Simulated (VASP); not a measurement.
# ScCuO2 (P6_3/mmc) in VASP: single point with r2SCAN

Aim: the single point of ScCuO2 with r2SCAN.

Program: VASP 6.6.1. These are calculated values, not measurements. Logs are shortened: lines on timing, memory, paths and dates and some standing lists are left out, and cuts for length are marked.

**1. The cell of the first run**

Symmetry: P6_3/mmc, No. 194, hexagonal system. Conventional cell: a = 3.216 Å, b = 3.216 Å, c = 11.353 Å, α = 90.00°, β = 90.00°, γ = 120.00°. Sc (site symmetry -3m) has 6 O at 2.12 Å within 2.8 Å. Within 2.4 Å of O (site symmetry 3m) lie 1 Cu at 1.82 Å and 3 Sc at 2.12 Å. Cu (site symmetry -6m2) has 2 O at 1.82 Å within 2.4 Å.

**2. Single point, r2SCAN**

The input, POSCAR:

```
ScCuO2
1.0
    3.2158352686      0.0000000000      0.0000000000
   -1.6079176343      2.7849950370      0.0000000000
    0.0000000000      0.0000000000     11.3533621772
Sc O Cu
2 4 2
Direct
    0.0000000000      0.0000000000      0.0000000000
    0.0000000000      0.0000000000      0.5000000000
    0.3333333333      0.6666666667      0.0895727256
    0.6666666667      0.3333333333      0.5895727256
    0.3333333333      0.6666666667      0.4104272744
    0.6666666667      0.3333333333      0.9104272744
    0.3333333333      0.6666666667      0.2500000000
    0.6666666667      0.3333333333      0.7500000000
```

The input, INCAR.step1:

```
PREC = Accurate
ENCUT = 770
ISMEAR = -1
SIGMA = 0.1246
LREAL = False
LASPH = True
NELM = 120
NBANDS = 52
GGA = PE
ALGO = Normal
EDIFF = 1E-5
LWAVE = True
LCHARG = False
GGA_COMPAT = False
```

The input, INCAR.step2:

```
PREC = Accurate
ENCUT = 770
EDIFF = 1E-6
ISMEAR = -1
SIGMA = 0.1246
LREAL = False
LASPH = True
NELM = 120
ALGO = Normal
ISIF = 2
LWAVE = False
LCHARG = True
METAGGA = R2SCAN
LMIXTAU = True
LELF = True
LVHAR = True
NBANDS = 52
ISTART = 1
GGA_COMPAT = False
```

The input, KPOINTS:

```
Automatic mesh
0
Gamma
  12 12 2
```

Potentials or basis: VASP PAW PBE potentials, release 64 (Sc_sv, O, Cu_sv_GW).

Run with:

```bash
$ cat potpaw_PBE.64/Sc_sv/POTCAR potpaw_PBE.64/O/POTCAR potpaw_PBE.64/Cu_sv_GW/POTCAR > POTCAR
$ cp INCAR.step1 INCAR
$ mpirun -np 1 vasp_std > vasp.out
$ cp INCAR.step2 INCAR
$ mpirun -np 1 vasp_std > vasp.out
```

OUTCAR:

```text
PREC = Accurate
   ENCUT = 770
   EDIFF = 1E-6
   ISMEAR = -1
   LREAL = False
   LASPH = True
   NELM = 120
   ISIF = 2
   METAGGA = R2SCAN
   ISTART = 1

 ion  position               nearest neighbor table
   1  0.000  0.000  0.000-   3 2.12   6 2.12   6 2.12   3 2.12   6 2.12   3 2.12
   2  0.000  0.000  0.500-   4 2.12   5 2.12   4 2.12   5 2.12   4 2.12   5 2.12
   3  0.333  0.667  0.090-   7 1.82   1 2.12   1 2.12   1 2.12
   4  0.667  0.333  0.590-   8 1.82   2 2.12   2 2.12   2 2.12
   5  0.333  0.667  0.410-   7 1.82   2 2.12   2 2.12   2 2.12
   6  0.667  0.333  0.910-   8 1.82   1 2.12   1 2.12   1 2.12
   7  0.333  0.667  0.250-   3 1.82   5 1.82
   8  0.667  0.333  0.750-   4 1.82   6 1.82

  LATTYP: Found a hexagonal cell.
 ALAT       =     3.2158352686
 C/A-ratio  =     3.5304551474

  Lattice vectors:

 A1 = (   3.2158352686,   0.0000000000,   0.0000000000)
 A2 = (  -1.6079176343,   2.7849950370,   0.0000000000)
 A3 = (   0.0000000000,   0.0000000000,  11.3533621772)

Analysis of symmetry for initial positions (statically):
=====================================================================
 Subroutine PRICEL returns:
 Original cell was already a primitive cell.

 Routine SETGRP: Setting up the symmetry group for a
 hexagonal supercell.

 Subroutine GETGRP returns: Found 24 space group operations
 (whereof 12 operations were pure point group operations)
 out of a pool of 24 trial point group operations.

The static configuration has the point symmetry D_3d.
 The point group associated with its full space group is D_6h.

Analysis of symmetry for dynamics (positions and initial velocities):
=====================================================================
 Subroutine PRICEL returns:
 Original cell was already a primitive cell.

 Routine SETGRP: Setting up the symmetry group for a
 hexagonal supercell.

 Subroutine GETGRP returns: Found 24 space group operations
 (whereof 12 operations were pure point group operations)
 out of a pool of 24 trial point group operations.

The dynamic configuration has the point symmetry D_3d.
 The point group associated with its full space group is D_6h.

 Subroutine INISYM returns: Found 24 space group operations
 (whereof 12 operations are pure point group operations),
 and found     1 'primitive' translations

----------------------------------------------------------------------------------------

                                     Primitive cell

  volume of cell :     101.6817

  direct lattice vectors                    reciprocal lattice vectors
     3.215835269  0.000000000  0.000000000     0.310961202  0.179533534  0.000000000
    -1.607917634  2.784995037  0.000000000     0.000000000  0.359067067  0.000000000
     0.000000000  0.000000000 11.353362177     0.000000000  0.000000000  0.088079635

  length of vectors
     3.215835269  3.215835269 11.353362177     0.359067067  0.359067067  0.088079635

  position of ions in fractional coordinates (direct lattice)
     0.000000000  0.000000000  0.000000000
     0.000000000  0.000000000  0.500000000
     0.333333333  0.666666667  0.089572726
     0.666666667  0.333333333  0.589572726
     0.333333333  0.666666667  0.410427274
     0.666666667  0.333333333  0.910427274
     0.333333333  0.666666667  0.250000000
     0.666666667  0.333333333  0.750000000

  ion indices of the primitive-cell ions
   primitive index   ion index
                 1           1
                 2           2
                 3           3
                 4           4
                 5           5
                 6           6
                 7           7
                 8           8

----------------------------------------------------------------------------------------

 KPOINTS: Automatic mesh

Automatic generation of k-mesh.
 Grid dimensions read from file:
 generate k-points for:   12   12    2

 Generating k-lattice:

  Cartesian coordinates                     Fractional coordinates (reciprocal lattice)
     0.025913433  0.014961128  0.000000000     0.083333333  0.000000000  0.000000000
     0.000000000  0.029922256  0.000000000     0.000000000  0.083333333  0.000000000
     0.000000000  0.000000000  0.044039818     0.000000000  0.000000000  0.500000000

  Length of vectors
     0.029922256  0.029922256  0.044039818

  Shift w.r.t. Gamma in fractional coordinates (k-lattice)
     0.000000000  0.000000000  0.000000000

 Subroutine IBZKPT returns following result:
 ===========================================

 Found     38 irreducible k-points:

 Following reciprocal coordinates:
            Coordinates               Weight
  0.000000  0.000000  0.000000      1.000000
  0.083333 -0.000000  0.000000      6.000000
  0.166667 -0.000000  0.000000      6.000000
  0.250000 -0.000000  0.000000      6.000000
  0.333333  0.000000  0.000000      6.000000
  0.416667 -0.000000  0.000000      6.000000
[... 16 lines left out ...]
  0.250000 -0.000000  0.500000      6.000000
  0.333333  0.000000  0.500000      6.000000
 [... further k-points ...]
   k-points           NKPTS =     38   k-points in BZ     NKDIM =     38   number of bands    NBANDS=     52
   number of dos      NEDOS =    301   number of ions     NIONS =      8
   total plane-waves  NPLWV =  97200
   dimension x,y,z NGX =    30 NGY =   30 NGZ =  108
   dimension x,y,z NGXF=    60 NGYF=   60 NGZF=  216
   ions per type =               2   4   2
   NGX,Y,Z   is equivalent  to a cutoff of  15.51, 15.51, 15.81 a.u.
   NGXF,Y,Z  is equivalent  to a cutoff of  31.02, 31.02, 31.63 a.u.
 SYSTEM =  unknown system
   PREC   = accura    normal or accurate (medium, high low for compatibility)
   ISTART =      1    job   : 0-new  1-cont  2-samecut
   ICHARG =      0    charge: 1-file 2-atom 10-const
   ISPIN  =      1    spin polarized calculation?
   LNONCOLLINEAR =      F non collinear calculations
   LSORBIT =      F    spin-orbit coupling
   LASPH  =      T    aspherical Exc in radial PAW
   ENCUT  =  770.0 eV  56.59 Ry    7.52 a.u.   7.28  7.28 25.69*2*pi/ulx,y,z
   NELM   =    120;   NELMIN=  2; NELMDL=  0     # of ELM steps
   EDIFF  = 0.1E-05   stopping-criterion for ELM
   LREAL  =      F    real-space projection
   EDIFFG = 0.1E-04   stopping-criterion for IOM
   NSW    =      0    number of steps for IOM
   IBRION =     -1    ionic relax: 0-MD 1-quasi-New 2-CG
   NFREE  =      0    steps in history (QN), initial steepest desc. (CG)
   ISIF   =      2    stress and relaxation
   ISYM   =      2    0-nonsym 1-usesym 2-fastsym
   POTIM  = 0.5000    time-step for ionic-motion
   TEBEG  =    0.0;   TEEND  =   0.0 temperature during run
   PSTRESS=    0.0 pullay stress
   NELECT =      84.0000    total number of electrons
   NUPDOWN=      -1.0000    fix difference up-down
   EMIN   =  10.00;   EMAX   =-10.00  energy-range for DOS
   EFERMI =   0.00;   METHOD = LEGACY
   ISMEAR =    -1;   SIGMA  =   0.12  broadening in eV -4-tet -1-fermi 0-gaus
   EFERMI_NEDOS =   21; number of points for ismear=-14 and -15
   IALGO  =     38    algorithm
   IMIX   =      4    mixing-type and parameters
     AMIX     =   0.40;   BMIX     =  1.00
     AMIX_MAG =   1.60;   BMIX_MAG =  1.00
  volume/ion in A,a.u.               =      12.71        85.77
  Fermi-wavevector in a.u.,A,eV,Ry     =   1.536103  2.902814 32.104479  2.359613
  Thomas-Fermi vector in A             =   2.642799
   LORBIT       =      0    0 simple, 1 ext, 2 COOP (PROOUT), +10 PAW based schemes
   METAGGA = R2SCAN    functional components
   LHFCALC =     F    Hartree Fock is set to
   AEXX    =    0.0000 exact exchange contribution
   IVDW    =     0    specifies the selected vdW correction
   LEPSILON=     F    determine dielectric tensor
   LRPA    =     F    only Hartree local field effects (RPA)
 non-spin polarized calculation
  energy-cutoff  :      770.00
  volume of cell :      101.68
 maximum number of plane-waves:      4984
 NGX is ok and might be reduce to    30
   NGX = 15   NGY = 15   NGZ = 51

 number of electron      84.0000006 magnetization

 Free energy of the ion-electron system (eV)
  ---------------------------------------------------
  ext. energy  EPLUGINS =         0.00000000
  ---------------------------------------------------
  free energy    TOTEN  =       -89.26127488 eV

  energy without entropy =      -89.26123896  energy(sigma->0) =      -89.26125692

 E-fermi :   5.0484     XC(G=0): -11.5449

 val. band max:        3.6604263391   @ k =   0.3333   0.3333   0.5000
 cond. band min:       6.2349546531   @ k =   0.5000  -0.0000   0.0000
 fundamental gap:      2.5745283140
 Fermi energy:         5.0483924153

 k-point     1 :       0.0000    0.0000    0.0000
  band No.  band energies     occupation
      1    -111.3762      2.00000
      2    -111.3762      2.00000
      3     -67.3919      2.00000
      4     -67.3915      2.00000
      5     -67.1605      2.00000
      6     -67.1605      2.00000
[... 44 lines left out ...]
     51      10.1167      0.00000
     52      10.3476      0.00000

 k-point     2 :       0.0833   -0.0000    0.0000
  band No.  band energies     occupation
      1    -111.3761      2.00000
      2    -111.3761      2.00000
      3     -67.3917      2.00000
      4     -67.3915      2.00000
      5     -67.1605      2.00000
      6     -67.1604      2.00000
[... 44 lines left out ...]
     51      10.1669      0.00000
     52      10.3426      0.00000

 k-point     3 :       0.1667   -0.0000    0.0000
  band No.  band energies     occupation
      1    -111.3762      2.00000
      2    -111.3761      2.00000
      3     -67.3918      2.00000
      4     -67.3915      2.00000
      5     -67.1613      2.00000
      6     -67.1612      2.00000
[... 44 lines left out ...]
     51       9.7949      0.00000
     52      10.3776      0.00000
[... 1046 lines left out ...]
 k-point    23 :       0.2500   -0.0000    0.5000
  band No.  band energies     occupation
      1    -111.3760      2.00000
      2    -111.3760      2.00000
      3     -67.3914      2.00000
      4     -67.3914      2.00000
      5     -67.1621      2.00000
      6     -67.1621      2.00000
[... 44 lines left out ...]
     51      10.0098      0.00000
     52      10.2333      0.00000

 k-point    24 :       0.3333    0.0000    0.5000
  band No.  band energies     occupation
      1    -111.3759      2.00000
      2    -111.3759      2.00000
      3     -67.3914      2.00000
      4     -67.3914      2.00000
      5     -67.1632      2.00000
      6     -67.1632      2.00000
[... 44 lines left out ...]
     51      10.1738      0.00000
     52      10.2561      0.00000

 [... further k-points ...]

------------------------ aborting loop because EDIFF is reached ----------------------------------------

  FORCE on cell =-STRESS in cart. coord.  units (eV):
  Direction    XX          YY          ZZ          XY          YZ          ZX
  --------------------------------------------------------------------------------------
  -------------------------------------------------------------------------------------
  Total        0.3116466      0.3116466      0.0154033      0.0000000      0.0000000      0.0000000
  in kB        4.9105515      4.9105515      0.2427065      0.0000000      0.0000000      0.0000000
  external PRESSURE =       3.3546032 kB  Pullay stress =       0.0000000 kB

 VOLUME and BASIS-vectors are now :
 -----------------------------------------------------------------------------
  energy-cutoff  :      770.00
  volume of cell :      101.68
      direct lattice vectors                 reciprocal lattice vectors
     3.215835269  0.000000000  0.000000000     0.310961202  0.179533534  0.000000000
    -1.607917634  2.784995037  0.000000000     0.000000000  0.359067067  0.000000000
     0.000000000  0.000000000 11.353362177     0.000000000  0.000000000  0.088079635

 POSITION                                       TOTAL-FORCE (eV/Angst)
 -----------------------------------------------------------------------------------
      0.00000      0.00000      0.00000         0.000000      0.000000      0.000000
      0.00000      0.00000      5.67668         0.000000      0.000000      0.000000
     -0.00000      1.85666      1.01695         0.000000      0.000000      0.081230
      1.60792      0.92833      6.69363        -0.000000     -0.000000      0.081230
     -0.00000      1.85666      4.65973         0.000000      0.000000     -0.081230
      1.60792      0.92833     10.33641        -0.000000      0.000000     -0.081230
     -0.00000      1.85666      2.83834         0.000000     -0.000000      0.000000
      1.60792      0.92833      8.51502        -0.000000      0.000000      0.000000
 -----------------------------------------------------------------------------------
    total drift:                               -0.000000      0.000000      0.000000

  FREE ENERGIE OF THE ION-ELECTRON SYSTEM (eV)
  ---------------------------------------------------
  free  energy   TOTEN  =       -89.2612748833 eV

  energy  without entropy=      -89.2612389592  energy(sigma->0) =      -89.26125692
```

Wall time 27 min (1 thread of Intel Xeon Platinum 8488C (Sapphire Rapids), shared host); peak memory 0.57 GiB.

Results:

| Quantity | Value |
| --- | --- |
| Free energy | -89.2613 eV |
| Pressure | 0.3 GPa |
| Largest force | 0.081 eV/Å |
| Band gap on the k mesh | 2.57 eV |

Forces on the atoms (eV/Å):
```
Sc   0.000  0.000  0.000
Sc   0.000  0.000  0.000
O    0.000  0.000  0.081
O    0.000  0.000  0.081
O    0.000  0.000 -0.081
O    0.000  0.000 -0.081
Cu   0.000  0.000  0.000
Cu   0.000  0.000  0.000
```

Stress tensor (GPa, compression positive):
```
0.49 0.00 0.00
0.00 0.49 0.00
0.00 0.00 0.02
```

Levels at points of the mesh, in eV from the valence-band top:
```tsv
k point	band 38	band 39	band 40	band 41	band 42	band 43	band 44	band 45	band 46	band 47
(0.00, 0.00, 0.00)	-1.39	-1.01	-1.01	-0.37	-0.37	2.86	3.71	3.71	3.73	3.73
(0.50, 0.00, 0.00)	-0.86	-0.65	-0.62	-0.18	0.00	2.57	3.28	3.72	4.04	4.46
(0.00, 0.00, 0.50)	-1.40	-0.65	-0.65	-0.65	-0.65	3.50	3.50	3.72	3.72	3.72
(0.50, 0.00, 0.50)	-0.88	-0.73	-0.73	-0.05	-0.05	2.84	2.84	3.98	3.98	4.81
```

Caveat: the PAW data sets were made with another functional, which shifts forces and pressure a little. A k mesh can miss the band edges.
